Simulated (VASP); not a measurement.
# Ca7VC16 (a cell with a defect) (vanadium_Ca) in VASP: a series of runs

The runs below take Ca7VC16 (a cell with a defect) (vanadium_Ca) through single point, with PBEsol.

Everything below comes from runs of VASP 6.6.1. Logs are shortened: lines on timing, memory, paths and dates and some standing lists are left out, and cuts for length are marked.

### 1 The cell of the first run

The cell holds a defect, 24 atoms: a = 8.260 Å, b = 8.591 Å, c = 8.017 Å, α = 59.53°, β = 90.70°, γ = 56.78°.

### 2 Single point, PBEsol, collinear spin, ferromagnetic start

INCAR

```
  PREC = Accurate
  ENCUT = 520
  EDIFF = 1E-7
  ISMEAR = -1
  SIGMA = 0.01
  LREAL = Auto
  LASPH = T
  NELM = 150
  ALGO = Normal
  ISIF = 2
  LWAVE = F
  LCHARG = F
  ISPIN = 2
  MAGMOM = 0 0 0 0 0 0 0 2 0 0 0 0 0 0 0 0 0 0 0 0 0 0 0 0
  LORBIT = 11
  NUPDOWN = 2.0
  LMAXMIX = 4
  GGA = PS
  NBANDS = 96
  NELECT = 148.0
```

KPOINTS

```
Automatic mesh
0
Gamma
  1 1 1
```

POSCAR

```
Ca7VC16
1.0
   -2.1349124600      3.7776557800      7.0281280600
    4.9358959600      0.0000000000      7.0311903300
    7.0708084300      3.7776557800      0.0030622700
Ca V C
7 1 16
Direct
    0.5251790100      0.2778277700     -0.0285138300
    0.9860270900      0.7143837500      0.0136595400
    1.0281582300      0.7748464700      0.4744517200
    0.0021934800      0.2249408200      0.4976185100
    0.0307170200      0.2531612200      0.9689438700
    0.5252384000      0.7632759300      0.4743549500
    0.5020921900      0.7250798900      0.9974118800
    0.4685917000      0.2535309600      0.5311026500
    0.3055332300      0.2532905600      0.3403940400
    0.2658928900      0.3299032100      0.7337350900
    0.7656529200      0.8258328900      0.2340005300
    0.6593607900      0.8995088200      0.6941510500
    0.2096169400      0.2417287500      0.2278506000
    0.2694495500      0.1814595800      0.7302018000
    0.7477324200      0.6830398500      0.2518779100
    0.7718278600      0.6794822200      0.7901313700
    0.2497433200      0.8178370500      0.2070017600
    0.3091621400      0.7498750100      0.6905169200
    0.7626208000      0.2472866400      0.2369999600
    0.7927379900      0.2748958400      0.7498788400
    0.3045985300      0.6136182800      0.3248986500
    0.2013871200      0.7432453600      0.7982162500
    0.6519762600      0.2468560100      0.3476835200
    0.6747566400      0.2434921000      0.6950738800
```

Potentials or basis: VASP PAW PBE potentials, release 64 (Ca_sv, V_sv, C).

The run is started by

```bash
> cat potpaw_PBE.64/Ca_sv/POTCAR potpaw_PBE.64/V_sv/POTCAR potpaw_PBE.64/C/POTCAR > POTCAR
> mpirun -np 1 vasp_gam > vasp.out
```

OUTCAR:

```text
PREC = Accurate
   ENCUT = 520
   EDIFF = 1E-7
   ISMEAR = -1
   LREAL = Auto
   LASPH = T
   NELM = 150
   ISIF = 2
   ISPIN = 2
   LORBIT = 11
   NUPDOWN = 2.0
   GGA = PS
   NELECT = 148.0

 ion  position               nearest neighbor table
   1  0.525  0.278  0.971-  10 2.53  11 2.57  24 2.62
   2  0.986  0.714  0.014-  22 2.52
   3  0.028  0.775  0.474-  10 2.53  11 2.57  21 2.62
   4  0.002  0.225  0.498-  15 2.60  14 2.60
   5  0.031  0.253  0.969-  16 2.46  13 2.46  20 2.48  17 2.48
   6  0.525  0.763  0.474-  18 2.51
   7  0.502  0.725  0.997-  15 2.60  14 2.60
   8  0.469  0.254  0.531-   9 2.03  12 2.03  21 2.07  24 2.07  23 2.12  14 2.41  10 2.41
   9  0.306  0.253  0.340-  13 1.27   8 2.03
  10  0.266  0.330  0.734-  14 1.27   8 2.41   3 2.53   1 2.53
  11  0.766  0.826  0.234-  15 1.25   3 2.57   1 2.57
  12  0.659  0.900  0.694-  16 1.27   8 2.03
  13  0.210  0.242  0.228-   9 1.27   5 2.46
  14  0.269  0.181  0.730-  10 1.27   8 2.41   4 2.60   7 2.60
  15  0.748  0.683  0.252-  11 1.25   7 2.60   4 2.60
  16  0.772  0.679  0.790-  12 1.27   5 2.46
  17  0.250  0.818  0.207-  21 1.27   5 2.48
  18  0.309  0.750  0.691-  22 1.25   6 2.51
  19  0.763  0.247  0.237-  23 1.28
  20  0.793  0.275  0.750-  24 1.27   5 2.48
  21  0.305  0.614  0.325-  17 1.27   8 2.07   3 2.62
  22  0.201  0.743  0.798-  18 1.25   2 2.52
  23  0.652  0.247  0.348-  19 1.28   8 2.12
  24  0.675  0.243  0.695-  20 1.27   8 2.07   1 2.62

  LATTYP: Found a base centered monoclinic cell.
 ALAT       =    14.1416181762
 B/A-ratio  =     0.5342607519
 C/A-ratio  =     0.6074788362
 COS(beta)  =    -0.5749148736

  Lattice vectors:

 A1 = (  -7.0708084200,   3.7776557800,  -0.0030622700)
 A2 = (  -7.0708084300,  -3.7776557800,  -0.0030622700)
 A3 = (   4.9358959600,   0.0000000000,   7.0311903300)

Analysis of symmetry for initial positions (statically):
=====================================================================
 Subroutine PRICEL returns:
 Original cell was already a primitive cell.

 Routine SETGRP: Setting up the symmetry group for a
 base centered monoclinic supercell.

 Subroutine GETGRP returns: Found  1 space group operations
 (whereof  1 operations were pure point group operations)
 out of a pool of  4 trial point group operations.

The static configuration has the point symmetry C_1 .

Analysis of symmetry for dynamics (positions and initial velocities):
=====================================================================
 Subroutine PRICEL returns:
 Original cell was already a primitive cell.

 Routine SETGRP: Setting up the symmetry group for a
 base centered monoclinic supercell.

 Subroutine GETGRP returns: Found  1 space group operations
 (whereof  1 operations were pure point group operations)
 out of a pool of  4 trial point group operations.

The dynamic configuration has the point symmetry C_1 .

Analysis of structural, dynamic, and magnetic symmetry:
=====================================================================
 Subroutine PRICEL returns:
 Original cell was already a primitive cell.

 Routine SETGRP: Setting up the symmetry group for a
 base centered monoclinic supercell.

 Subroutine GETGRP returns: Found  1 space group operations
 (whereof  1 operations were pure point group operations)
 out of a pool of  4 trial point group operations.

The overall configuration has the point symmetry C_1 .

 Subroutine INISYM returns: Found  1 space group operations
 (whereof  1 operations are pure point group operations),
 and found     1 'primitive' translations

----------------------------------------------------------------------------------------

                                     Primitive cell

  volume of cell :     375.5072

  direct lattice vectors                    reciprocal lattice vectors
[... 85 lines left out ...]

 Following reciprocal coordinates:
            Coordinates               Weight
  0.000000  0.000000  0.000000      1.000000
   k-points           NKPTS =      1   k-points in BZ     NKDIM =      1   number of bands    NBANDS=     96
   number of dos      NEDOS =    301   number of ions     NIONS =     24
   total plane-waves  NPLWV = 245760
   dimension x,y,z NGX =    64 NGY =   64 NGZ =   60
   dimension x,y,z NGXF=   128 NGYF=  128 NGZF=  120
   ions per type =               7   1  16
   NGX,Y,Z   is equivalent  to a cutoff of  12.88, 12.39, 12.44 a.u.
   NGXF,Y,Z  is equivalent  to a cutoff of  25.76, 24.77, 24.89 a.u.
 SYSTEM =  unknown system
   PREC   = accura    normal or accurate (medium, high low for compatibility)
   ISTART =      0    job   : 0-new  1-cont  2-samecut
   ICHARG =      2    charge: 1-file 2-atom 10-const
   ISPIN  =      2    spin polarized calculation?
   LNONCOLLINEAR =      F non collinear calculations
   LSORBIT =      F    spin-orbit coupling
   LASPH  =      T    aspherical Exc in radial PAW
   ENCUT  =  520.0 eV  38.22 Ry    6.18 a.u.  15.36 15.97 14.91*2*pi/ulx,y,z
   NELM   =    150;   NELMIN=  2; NELMDL= -5     # of ELM steps
   EDIFF  = 0.1E-06   stopping-criterion for ELM
   LREAL  =      T    real-space projection
   EDIFFG = 0.1E-05   stopping-criterion for IOM
   NSW    =      0    number of steps for IOM
   IBRION =     -1    ionic relax: 0-MD 1-quasi-New 2-CG
   NFREE  =      0    steps in history (QN), initial steepest desc. (CG)
   ISIF   =      2    stress and relaxation
   ISYM   =      2    0-nonsym 1-usesym 2-fastsym
   POTIM  = 0.5000    time-step for ionic-motion
   TEBEG  =    0.0;   TEEND  =   0.0 temperature during run
   PSTRESS=    0.0 pullay stress
   NELECT =     148.0000    total number of electrons
   NUPDOWN=       2.0000    fix difference up-down
   EMIN   =  10.00;   EMAX   =-10.00  energy-range for DOS
   EFERMI =   0.00;   METHOD = LEGACY
   ISMEAR =    -1;   SIGMA  =   0.01  broadening in eV -4-tet -1-fermi 0-gaus
   EFERMI_NEDOS =   21; number of points for ismear=-14 and -15
   IALGO  =     38    algorithm
   IMIX   =      4    mixing-type and parameters
     AMIX     =   0.40;   BMIX     =  1.00
     AMIX_MAG =   1.60;   BMIX_MAG =  1.00
  volume/ion in A,a.u.               =      15.65       105.59
  Fermi-wavevector in a.u.,A,eV,Ry     =   1.200299  2.268236 19.602143  1.440717
  Thomas-Fermi vector in A             =   2.336138
   LORBIT       =     11    0 simple, 1 ext, 2 COOP (PROOUT), +10 PAW based schemes
   GGA     = PS    functional components
   LHFCALC =     F    Hartree Fock is set to
   AEXX    =    0.0000 exact exchange contribution
   IVDW    =     0    specifies the selected vdW correction
   LEPSILON=     F    determine dielectric tensor
   LRPA    =     F    only Hartree local field effects (RPA)
 spin polarized calculation
  energy-cutoff  :      520.00
  volume of cell :      375.51
 maximum number of plane-waves:      5058
 NGX is ok and might be reduce to    64
   NGX = 31   NGY = 31   NGZ = 29

 number of electron     148.0000003 magnetization       2.0000000

 Free energy of the ion-electron system (eV)
  ---------------------------------------------------
  ext. energy  EPLUGINS =         0.00000000
  ---------------------------------------------------
  free energy    TOTEN  =      -172.51231341 eV

  energy without entropy =     -172.51231341  energy(sigma->0) =     -172.51231341

 E-fermi :   2.9041     XC(G=0):  -9.7196

 val. band max:        2.7173561867   @ k =   0.0000   0.0000   0.0000
 cond. band min:       3.0909332800   @ k =   0.0000   0.0000   0.0000
 fundamental gap:      0.3735770933
 Fermi energy:         2.8415288320

 spin component 1

 k-point     1 :       0.0000    0.0000    0.0000
  band No.  band energies     occupation
      1     -61.2786      1.00000
      2     -37.5729      1.00000
      3     -37.5639      1.00000
      4     -37.5521      1.00000
      5     -37.5286      1.00000
      6     -37.4897      1.00000
[... 78 lines left out ...]
     85       6.0454      0.00000
     86       6.4124      0.00000
 Fermi energy:         2.9041489595

 spin component 2

 k-point     1 :       0.0000    0.0000    0.0000
  band No.  band energies     occupation
      1     -60.2318      1.00000
      2     -37.5620      1.00000
      3     -37.5530      1.00000
      4     -37.5408      1.00000
      5     -37.5134      1.00000
      6     -37.4831      1.00000
[... 78 lines left out ...]
     85       6.2501      0.00000
     86       6.4923      0.00000
 [bands above 86 left out]

------------------------ aborting loop because EDIFF is reached ----------------------------------------

  FORCE on cell =-STRESS in cart. coord.  units (eV):
  Direction    XX          YY          ZZ          XY          YZ          ZX
  --------------------------------------------------------------------------------------
  -------------------------------------------------------------------------------------
  Total       -3.9866983      4.8084582     -4.5070895     -0.0020826      0.0016160      3.4948802
  in kB      -17.0100545     20.5162595    -19.2304087     -0.0088860      0.0068949     14.9116132
  external PRESSURE =      -5.2414013 kB  Pullay stress =       0.0000000 kB

 VOLUME and BASIS-vectors are now :
 -----------------------------------------------------------------------------
  energy-cutoff  :      520.00
  volume of cell :      375.51
      direct lattice vectors                 reciprocal lattice vectors
    -2.134912460  3.777655780  7.028128060    -0.070734777  0.132357216  0.049655817
     4.935895960  0.000000000  7.031190330     0.070673164 -0.132357216  0.092610865
     7.070808430  3.777655780  0.003062270     0.070734777  0.132357215 -0.049655817

 POSITION                                       TOTAL-FORCE (eV/Angst)
 -----------------------------------------------------------------------------------
      7.11931      5.65389      5.64746         0.092346     -0.036057      0.092603
      1.51763      3.77647     11.95293        -0.086684      0.001153      0.092779
      7.11920      1.89869      5.64745         0.092661      0.037771      0.092985
      4.62417      1.88812      1.59854        -0.070785      0.060021     -0.090997
      8.03522      3.77637      1.99888         0.002619      0.001533     -0.012011
      6.00019      3.77612      9.05963         0.106117      0.001810     -0.047112
[... 16 lines left out ...]
      2.28495      3.77637      6.31893        -0.005717      0.001084      0.001901
      4.67604      5.17475      6.45644        -0.060148     -0.002141      0.089135
 -----------------------------------------------------------------------------------
    total drift:                               -0.010795     -0.020976      0.006472

  FREE ENERGIE OF THE ION-ELECTRON SYSTEM (eV)
  ---------------------------------------------------
  free  energy   TOTEN  =      -172.5123134121 eV

  energy  without entropy=     -172.5123134091  energy(sigma->0) =     -172.51231341

 total charge

# of ion       s       p       d       tot
------------------------------------------
    1        2.027   5.856   0.243   8.126
    2        2.025   5.854   0.232   8.111
    3        2.027   5.856   0.243   8.126
    4        2.027   5.855   0.231   8.112
    5        2.037   5.876   0.285   8.198
    6        2.030   5.856   0.222   8.108
[... 16 lines left out ...]
   23        0.938   1.523   0.000   2.461
   24        0.931   1.585   0.000   2.516
--------------------------------------------------
tot         31.296  72.730   4.702 108.728

 magnetization (x)

# of ion       s       p       d       tot
------------------------------------------
    1        0.000   0.001   0.012   0.013
    2       -0.000   0.000   0.014   0.014
    3        0.000   0.001   0.012   0.013
    4        0.002  -0.000   0.006   0.009
    5        0.000  -0.000   0.026   0.026
    6        0.003   0.000   0.016   0.019
[... 16 lines left out ...]
   23       -0.005  -0.016   0.000  -0.020
   24       -0.004  -0.012   0.000  -0.016
--------------------------------------------------
tot          0.000   0.142   1.154   1.296
```

Run time: 4.9 min. Hardware: 1 thread of Intel Xeon Platinum 8259CL at 2.50GHz (Skylake/Cascade Lake), shared host; peak memory 0.72 GiB.

What came out:

| Item | Value |
| --- | --- |
| Free energy | -172.5123 eV |
| Largest force | 0.582 eV/Å |
| Net moment | 2.00 μB per cell |
| Site moments | Ca +0.01, +0.03, +0.02; V +1.09; C -0.02, -0.00, +0.04, +0.00, -0.01, +0.03, +0.01 μB |
| Valence electrons inside the program's atomic spheres | Ca 8.13, 8.11, 8.20; V 11.61; C 2.52, 2.51, 2.54, 2.49, 2.50, 2.55, 2.46 |

Forces in eV/Å, atoms in the order of the input:
```
Ca   0.092 -0.036  0.093
Ca  -0.087  0.001  0.093
Ca   0.093  0.038  0.093
Ca  -0.071  0.060 -0.091
Ca   0.003  0.002 -0.012
Ca   0.106  0.002 -0.047
Ca  -0.070 -0.059 -0.091
V    0.215  0.006 -0.076
C   -0.039  0.048  0.066
C    0.066 -0.003  0.141
C    0.056  0.000  0.057
C   -0.036 -0.050  0.063
C    0.004 -0.054 -0.021
C   -0.131 -0.001 -0.134
C   -0.029  0.002 -0.086
C    0.007  0.045 -0.024
C   -0.012  0.007 -0.104
C   -0.436 -0.001  0.368
C   -0.039  0.009  0.016
C   -0.013 -0.006 -0.108
C   -0.060 -0.006  0.092
C    0.445 -0.003 -0.376
C   -0.006  0.001  0.002
C   -0.060 -0.002  0.089
```

Caveat: the k points lie up to 1.11 Å⁻¹ apart; the cell carries a net charge on a neutralising background, which shifts energy and pressure; the cell is charged against a uniform background, so pressure and absolute levels hang on convention; the PAW data sets were made with another functional, which shifts forces and pressure a little; the total moment is fixed, so each spin has its own Fermi level.

### 3 Single point, PBEsol, collinear spin, ferromagnetic start

Edit INCAR of step 2 so:

```diff
@@ -6,3 +6,3 @@
   LREAL = Auto
-  LASPH = T
+  LASPH = True
   NELM = 150
@@ -10,4 +10,4 @@
   ISIF = 2
-  LWAVE = F
-  LCHARG = F
+  LWAVE = False
+  LCHARG = True
   ISPIN = 2
@@ -18,3 +18,5 @@
   GGA = PS
+  LELF = True
+  LVHAR = True
+  NELECT = 148.0
   NBANDS = 96
-  NELECT = 148.0
```

KPOINTS

```
regular mesh
0
Gamma
  1 1 1
```

POSCAR

```
Ca7VC16
1.0
   -2.1349124600      3.7776557800      7.0281280600
    4.9358959600      0.0000000000      7.0311903300
    7.0708084300      3.7776557800      0.0030622700
Ca V C
7 1 16
Direct
    0.5193964600      0.2923405400     -0.0288841900
    0.9919512000      0.7380676500      0.0077126900
    1.0285221600      0.7831958600      0.4802679800
    0.0091050300      0.2080981300      0.4973515800
    0.0446449300      0.2474064900      0.9550144600
    0.5217261600      0.7799847200      0.4779575300
    0.5022935200      0.7149055400      0.9905611100
    0.4555154700      0.2484538200      0.5441616200
    0.3045600200      0.2548656600      0.3326273500
    0.2751927700      0.3241909700      0.7244404100
    0.7526076400      0.8233304300      0.2470370500
    0.6670216500      0.8923954000      0.6950956000
    0.2098277100      0.2496909500      0.2130778200
    0.2750281900      0.1733135300      0.7246294700
    0.7440336700      0.6782001700      0.2556211200
    0.7865958200      0.6729355500      0.7898252700
    0.2250662700      0.8155653000      0.2023380000
    0.3137854500      0.7534016000      0.6858655000
    0.7558779400      0.2460090500      0.2437797700
    0.7972877900      0.2433439900      0.7745972200
    0.3075557200      0.6008700100      0.3260215400
    0.2034434600      0.7430422100      0.7961986200
    0.6458148600      0.2452201500      0.3538555500
    0.6736342800      0.2347954500      0.6920957800
```

Potentials or basis: VASP PAW PBE potentials, release 64 (Ca_sv, V_sv, C).

The run is started by

```bash
> cat potpaw_PBE.64/Ca_sv/POTCAR potpaw_PBE.64/V_sv/POTCAR potpaw_PBE.64/C/POTCAR > POTCAR
> mpirun -np 1 vasp_gam > vasp.out
```

It took 5.6 min on 1 thread of Intel Xeon Platinum 8259CL at 2.50GHz (Skylake/Cascade Lake), shared host; peak memory 0.71 GiB.

Results (log left out):

```yaml
Free_energy: -172.1850 eV
Largest_force: 1.701 eV/Å
Net_moment: 2.00 μB per cell
Site_moments: Ca +0.02, +0.03; V +0.86; C -0.01, +0.00, +0.04, +0.01, -0.00, +0.02 μB
Valence_electrons_inside_the_program's_atomic_spheres: Ca 8.12, 8.10, 8.19; V 11.64; C 2.53, 2.49, 2.52, 2.51, 2.48, 2.50, 2.45
```

Forces on the atoms (eV/Å):
```
Ca  -0.383  0.202 -0.499
Ca   0.438  0.000 -0.300
Ca  -0.383 -0.203 -0.498
Ca   0.323 -0.269  0.447
Ca  -0.007  0.000 -0.084
Ca  -0.390  0.000  0.349
Ca   0.323  0.269  0.446
V   -1.425 -0.005  0.832
C    0.587  0.234  0.005
C    0.361  0.007 -0.155
C   -0.077 -0.001  0.192
C    0.584 -0.228  0.002
C   -0.418 -0.117 -0.175
C    0.307  0.000 -0.192
C   -0.116 -0.002 -0.056
C   -0.411  0.111 -0.169
C    0.000 -0.053  0.428
C    1.268  0.002 -1.135
C   -0.381  0.001  0.341
C   -0.006  0.049  0.422
C    0.278  0.103 -0.454
C   -1.243 -0.003  1.120
C    0.498  0.000 -0.415
C    0.274 -0.097 -0.450
```

Caveat: the k points lie up to 1.11 Å⁻¹ apart; the cell carries a net charge on a neutralising background, which shifts energy and pressure; the cell is charged against a uniform background, so pressure and absolute levels hang on convention; the PAW data sets were made with another functional, which shifts forces and pressure a little; the total moment is fixed, so each spin has its own Fermi level.
